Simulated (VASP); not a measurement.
# Y2C (R-3m) in VASP: notebook

Y2C is run at these levels: PBEsol; tasks: single point.

Program: VASP 6.6.1. These are calculated values, not measurements. Logs are shortened: lines on timing, memory, paths and dates and some standing lists are left out, and cuts for length are marked.

## 1. The cell of the first run

It takes space group R-3m (No. 166, trigonal). The conventional cell has a = 3.613 Å, b = 3.613 Å, c = 18.825 Å, α = 90.00°, β = 90.00°, γ = 120.00°. Within 3.4 Å of Y (site symmetry 3m) lie 3 C at 2.48 Å and 3 Y at 3.39 Å. Within 3.3 Å of C (site symmetry -3m) lie 6 Y at 2.48 Å.

## 2. Single point, PBEsol (23.65 Å³/atom)

INCAR reads:

```
SYSTEM = Y2C
PREC     = Accurate       ! precision mode
ENCUT    = 520            ! plane-wave cutoff, eV
EDIFF    = 1E-6           ! SCF threshold, eV
ISMEAR   = 0              ! smearing method
SIGMA    = 0.1            ! smearing width, eV
LREAL    = .False.        ! projectors in reciprocal space
LASPH    = .True.         ! aspherical terms in the spheres
NELM     = 100            ! most SCF steps
ALGO     = Normal         ! electronic algorithm
ISIF     = 2              ! what is computed and relaxed
LWAVE    = .False.        ! write WAVECAR
LCHARG   = .False.        ! write CHGCAR
GGA      = PS             ! functional
NBANDS   = 20             ! bands
```

KPOINTS reads:

```
regular mesh
0
Gamma
  12 12 12
  0 0 0
```

POSCAR reads:

```
Y2C
1.0
    1.8065648788      1.0430207191      6.2748727053
   -1.8065648788      1.0430207191      6.2748727053
    0.0000000000     -2.0860414382      6.2748727053
Y C
2 1
Direct
    0.2623174061      0.2623174061      0.2623174061
    0.7376825939      0.7376825939      0.7376825939
    0.0000000000      0.0000000000      0.0000000000
```

Potentials or basis: VASP PAW PBE potentials, release 64 (Y_sv, C).

Command:

```console
$ cat potpaw_PBE.64/Y_sv/POTCAR potpaw_PBE.64/C/POTCAR > POTCAR
$ mpirun -np 1 vasp_std > vasp.out
```

OUTCAR:

```text
SYSTEM = Y2C
   PREC = Accurate
   ENCUT = 520
   EDIFF = 1E-6
   ISMEAR = 0
   LREAL = .False.
   LASPH = .True.
   NELM = 100
   ISIF = 2
   GGA = PS

 ion  position               nearest neighbor table
   1  0.262  0.262  0.262-   3 2.48   3 2.48   3 2.48   2 3.39   2 3.39   2 3.39   2 4.16   2 4.16
                             2 4.16
   2  0.738  0.738  0.738-   3 2.48   3 2.48   3 2.48   1 3.39   1 3.39   1 3.39   1 4.16   1 4.16
                             1 4.16
   3  0.000  0.000  0.000-   2 2.48   2 2.48   1 2.48   1 2.48   2 2.48   1 2.48

  LATTYP: Found a trigonal (rhomboedric) cell.
 ALAT       =     6.6125332778
 COS(alpha) =     0.8507200846

  Lattice vectors:

 A1 = (   1.8065648788,   1.0430207191,   6.2748727053)
 A2 = (  -1.8065648788,   1.0430207191,   6.2748727053)
 A3 = (   0.0000000000,  -2.0860414382,   6.2748727053)

Analysis of symmetry for initial positions (statically):
=====================================================================
 Subroutine PRICEL returns:
 Original cell was already a primitive cell.

 Routine SETGRP: Setting up the symmetry group for a
 trigonal (rhombohedral) supercell.

 Subroutine GETGRP returns: Found 12 space group operations
 (whereof 12 operations were pure point group operations)
 out of a pool of 12 trial point group operations.

The static configuration has the point symmetry D_3d.

Analysis of symmetry for dynamics (positions and initial velocities):
=====================================================================
 Subroutine PRICEL returns:
 Original cell was already a primitive cell.

 Routine SETGRP: Setting up the symmetry group for a
 trigonal (rhombohedral) supercell.

 Subroutine GETGRP returns: Found 12 space group operations
 (whereof 12 operations were pure point group operations)
 out of a pool of 12 trial point group operations.

The dynamic configuration has the point symmetry D_3d.

 Subroutine INISYM returns: Found 12 space group operations
 (whereof 12 operations are pure point group operations),
 and found     1 'primitive' translations

----------------------------------------------------------------------------------------

                                     Primitive cell

  volume of cell :      70.9419

  direct lattice vectors                    reciprocal lattice vectors
     1.806564879  1.043020719  6.274872705     0.276768361  0.159792288  0.053121928
    -1.806564879  1.043020719  6.274872705    -0.276768361  0.159792288  0.053121928
     0.000000000 -2.086041438  6.274872705     0.000000000 -0.319584575  0.053121928

  length of vectors
     6.612533278  6.612533278  6.612533278     0.323969504  0.323969504  0.323969504

  position of ions in fractional coordinates (direct lattice)
     0.262317406  0.262317406  0.262317406
     0.737682594  0.737682594  0.737682594
     0.000000000  0.000000000  0.000000000

  ion indices of the primitive-cell ions
   primitive index   ion index
                 1           1
                 2           2
                 3           3

----------------------------------------------------------------------------------------

 KPOINTS: regular mesh

Automatic generation of k-mesh.
 Grid dimensions read from file:
 generate k-points for:   12   12   12

 Generating k-lattice:

  Cartesian coordinates                     Fractional coordinates (reciprocal lattice)
     0.023064030  0.013316024  0.004426827     0.083333333  0.000000000  0.000000000
    -0.023064030  0.013316024  0.004426827     0.000000000  0.083333333  0.000000000
     0.000000000 -0.026632048  0.004426827     0.000000000  0.000000000  0.083333333

  Length of vectors
     0.026997459  0.026997459  0.026997459

  Shift w.r.t. Gamma in fractional coordinates (k-lattice)
     0.000000000  0.000000000  0.000000000

 Subroutine IBZKPT returns following result:
 ===========================================

 Found    189 irreducible k-points:

 Following reciprocal coordinates:
            Coordinates               Weight
  0.000000  0.000000  0.000000      1.000000
  0.083333  0.000000  0.000000      6.000000
  0.166667 -0.000000 -0.000000      6.000000
  0.250000  0.000000  0.000000      6.000000
  0.333333 -0.000000 -0.000000      6.000000
  0.416667  0.000000 -0.000000      6.000000
[... 16 lines left out ...]
  0.500000  0.166667 -0.000000     12.000000
 -0.416667  0.166667  0.000000     12.000000
 [... further k-points ...]
   k-points           NKPTS =    189   k-points in BZ     NKDIM =    189   number of bands    NBANDS=     20
   number of dos      NEDOS =    301   number of ions     NIONS =      3
   total plane-waves  NPLWV = 125000
   dimension x,y,z NGX =    50 NGY =   50 NGZ =   50
   dimension x,y,z NGXF=   100 NGYF=  100 NGZF=  100
   ions per type =               2   1
   NGX,Y,Z   is equivalent  to a cutoff of  12.57, 12.57, 12.57 a.u.
   NGXF,Y,Z  is equivalent  to a cutoff of  25.14, 25.14, 25.14 a.u.
 SYSTEM =  Y2C
   PREC   = accura    normal or accurate (medium, high low for compatibility)
   ISTART =      0    job   : 0-new  1-cont  2-samecut
   ICHARG =      2    charge: 1-file 2-atom 10-const
   ISPIN  =      1    spin polarized calculation?
   LNONCOLLINEAR =      F non collinear calculations
   LSORBIT =      F    spin-orbit coupling
   LASPH  =      T    aspherical Exc in radial PAW
   ENCUT  =  520.0 eV  38.22 Ry    6.18 a.u.  12.29 12.29 12.29*2*pi/ulx,y,z
   NELM   =    100;   NELMIN=  2; NELMDL= -5     # of ELM steps
   EDIFF  = 0.1E-05   stopping-criterion for ELM
   LREAL  =      F    real-space projection
   EDIFFG = 0.1E-04   stopping-criterion for IOM
   NSW    =      0    number of steps for IOM
   IBRION =     -1    ionic relax: 0-MD 1-quasi-New 2-CG
   NFREE  =      0    steps in history (QN), initial steepest desc. (CG)
   ISIF   =      2    stress and relaxation
   ISYM   =      2    0-nonsym 1-usesym 2-fastsym
   POTIM  = 0.5000    time-step for ionic-motion
   TEBEG  =    0.0;   TEEND  =   0.0 temperature during run
   PSTRESS=    0.0 pullay stress
   NELECT =      26.0000    total number of electrons
   NUPDOWN=      -1.0000    fix difference up-down
   EMIN   =  10.00;   EMAX   =-10.00  energy-range for DOS
   EFERMI =   0.00;   METHOD = LEGACY
   ISMEAR =     0;   SIGMA  =   0.10  broadening in eV -4-tet -1-fermi 0-gaus
   EFERMI_NEDOS =   21; number of points for ismear=-14 and -15
   IALGO  =     38    algorithm
   IMIX   =      4    mixing-type and parameters
     AMIX     =   0.40;   BMIX     =  1.00
     AMIX_MAG =   1.60;   BMIX_MAG =  1.00
  volume/ion in A,a.u.               =      23.65       159.58
  Fermi-wavevector in a.u.,A,eV,Ry     =   1.171561  2.213930 18.674760  1.372556
  Thomas-Fermi vector in A             =   2.308003
   LORBIT       =      0    0 simple, 1 ext, 2 COOP (PROOUT), +10 PAW based schemes
   GGA     = PS    functional components
   LHFCALC =     F    Hartree Fock is set to
   AEXX    =    0.0000 exact exchange contribution
   IVDW    =     0    specifies the selected vdW correction
   LEPSILON=     F    determine dielectric tensor
   LRPA    =     F    only Hartree local field effects (RPA)
 non-spin polarized calculation
 Gauss-broadening in eV      SIGMA  =   0.10
  energy-cutoff  :      520.00
  volume of cell :       70.94
 maximum number of plane-waves:      1943
 NGX is ok and might be reduce to    50
   NGX = 25   NGY = 25   NGZ = 25

 number of electron      26.0000000 magnetization

 Free energy of the ion-electron system (eV)
  ---------------------------------------------------
  ext. energy  EPLUGINS =         0.00000000
  ---------------------------------------------------
  free energy    TOTEN  =       -24.23825204 eV

  energy without entropy =      -24.22048765  energy(sigma->0) =      -24.22936984

 E-fermi :   3.0641     XC(G=0):  -9.7655

 val. band max:        3.0617034472   @ k =  -0.2500  -0.4167   0.1667
 cond. band min:       3.0682381754   @ k =  -0.4167   0.5000   0.0833
 fundamental gap:      0.0065347282
 Fermi energy:         3.0640509003

 k-point     1 :       0.0000    0.0000    0.0000
  band No.  band energies     occupation
      1     -38.9815      2.00000
      2     -38.9080      2.00000
      3     -19.3501      2.00000
      4     -18.8265      2.00000
      5     -18.8265      2.00000
      6     -18.7569      2.00000
[... 12 lines left out ...]
     19       7.1599      0.00000
     20       7.7611      0.00000

 k-point     2 :       0.0833    0.0000    0.0000
  band No.  band energies     occupation
      1     -38.9775      2.00000
      2     -38.9063      2.00000
      3     -19.3395      2.00000
      4     -18.8668      2.00000
      5     -18.8371      2.00000
      6     -18.7841      2.00000
[... 12 lines left out ...]
     19       7.3975      0.00000
     20       7.9341      0.00000

 k-point     3 :       0.1667   -0.0000   -0.0000
  band No.  band energies     occupation
      1     -38.9662      2.00000
      2     -38.9017      2.00000
      3     -19.3122      2.00000
      4     -18.9634      2.00000
      5     -18.8647      2.00000
      6     -18.8593      2.00000
[... 12 lines left out ...]
     19       7.2099      0.00000
     20       8.0547      0.00000

 k-point     4 :       0.2500    0.0000    0.0000
  band No.  band energies     occupation
      1     -38.9502      2.00000
      2     -38.8961      2.00000
      3     -19.2849      2.00000
      4     -19.0843      2.00000
      5     -18.9460      2.00000
      6     -18.9003      2.00000
[... 429 lines left out ...]
 k-point    23 :       0.5000    0.1667   -0.0000
  band No.  band energies     occupation
      1     -38.9125      2.00000
      2     -38.8904      2.00000
      3     -19.3182      2.00000
      4     -19.2248      2.00000
      5     -19.0650      2.00000
      6     -18.9620      2.00000
[... 12 lines left out ...]
     19       7.9886      0.00000
     20       8.1068      0.00000

 k-point    24 :      -0.4167    0.1667    0.0000
  band No.  band energies     occupation
      1     -38.9067      2.00000
      2     -38.8911      2.00000
      3     -19.3309      2.00000
      4     -19.2408      2.00000
      5     -19.0676      2.00000
      6     -18.9797      2.00000
[... 12 lines left out ...]
     19       7.7721      0.00000
     20       8.2777      0.00000

 [... further k-points ...]

------------------------ aborting loop because EDIFF is reached ----------------------------------------

  FORCE on cell =-STRESS in cart. coord.  units (eV):
  Direction    XX          YY          ZZ          XY          YZ          ZX
  --------------------------------------------------------------------------------------
  -------------------------------------------------------------------------------------
  Total       -1.3955357     -1.3955357     -1.3945191      0.0000000      0.0000000     -0.0000000
  in kB      -31.5172908    -31.5172908    -31.4943305      0.0000000      0.0000000     -0.0000000
  external PRESSURE =     -31.5096374 kB  Pullay stress =       0.0000000 kB

 VOLUME and BASIS-vectors are now :
 -----------------------------------------------------------------------------
  energy-cutoff  :      520.00
  volume of cell :       70.94
      direct lattice vectors                 reciprocal lattice vectors
     1.806564879  1.043020719  6.274872705     0.276768361  0.159792288  0.053121928
    -1.806564879  1.043020719  6.274872705    -0.276768361  0.159792288  0.053121928
     0.000000000 -2.086041438  6.274872705     0.000000000 -0.319584575  0.053121928

 POSITION                                       TOTAL-FORCE (eV/Angst)
 -----------------------------------------------------------------------------------
      0.00000      0.00000      4.93802         0.000000      0.000000      0.002995
      0.00000      0.00000     13.88659         0.000000      0.000000     -0.002995
      0.00000      0.00000      0.00000         0.000000     -0.000000     -0.000000
 -----------------------------------------------------------------------------------
    total drift:                               -0.000000     -0.000000      0.000000

  FREE ENERGIE OF THE ION-ELECTRON SYSTEM (eV)
  ---------------------------------------------------
  free  energy   TOTEN  =       -24.2382520387 eV

  energy  without entropy=      -24.2204876482  energy(sigma->0) =      -24.22936984
```

Wall time 11 min (1 thread of AMD EPYC 7R13 (Zen 3), shared host); peak memory 0.52 GiB.

Results:

- Free energy: -24.2383 eV
- Pressure: -3.2 GPa
- Band gap on the k mesh: zero (bands 13 and 14 overlap by 0.43 eV)

Forces in eV/Å, atoms in the order of the input:
```
Y    0.000  0.000  0.003
Y    0.000  0.000 -0.003
C    0.000  0.000  0.000
```

Levels at points of the mesh, in eV from the Fermi level:
| k point | band 11 | band 12 | band 13 | band 14 | band 15 | band 16 |
| --- | --- | --- | --- | --- | --- | --- |
| (0.00, 0.00, 0.00) | -1.99 | -1.43 | -1.43 | 1.99 | 2.05 | 2.05 |
| (0.50, 0.00, 0.00) | -1.57 | -1.25 | -0.35 | -0.01 | 0.77 | 3.53 |
| (0.50, 0.50, 0.00) | -1.49 | -1.32 | -0.47 | -0.02 | 1.28 | 3.38 |
| (0.50, 0.50, 0.50) | -1.40 | -1.40 | -0.88 | 0.90 | 2.19 | 2.19 |

Caveat: the cell stands under tension; the PAW data sets were made with another functional, which shifts forces and pressure a little.

(Continued in part 2 of 2.)
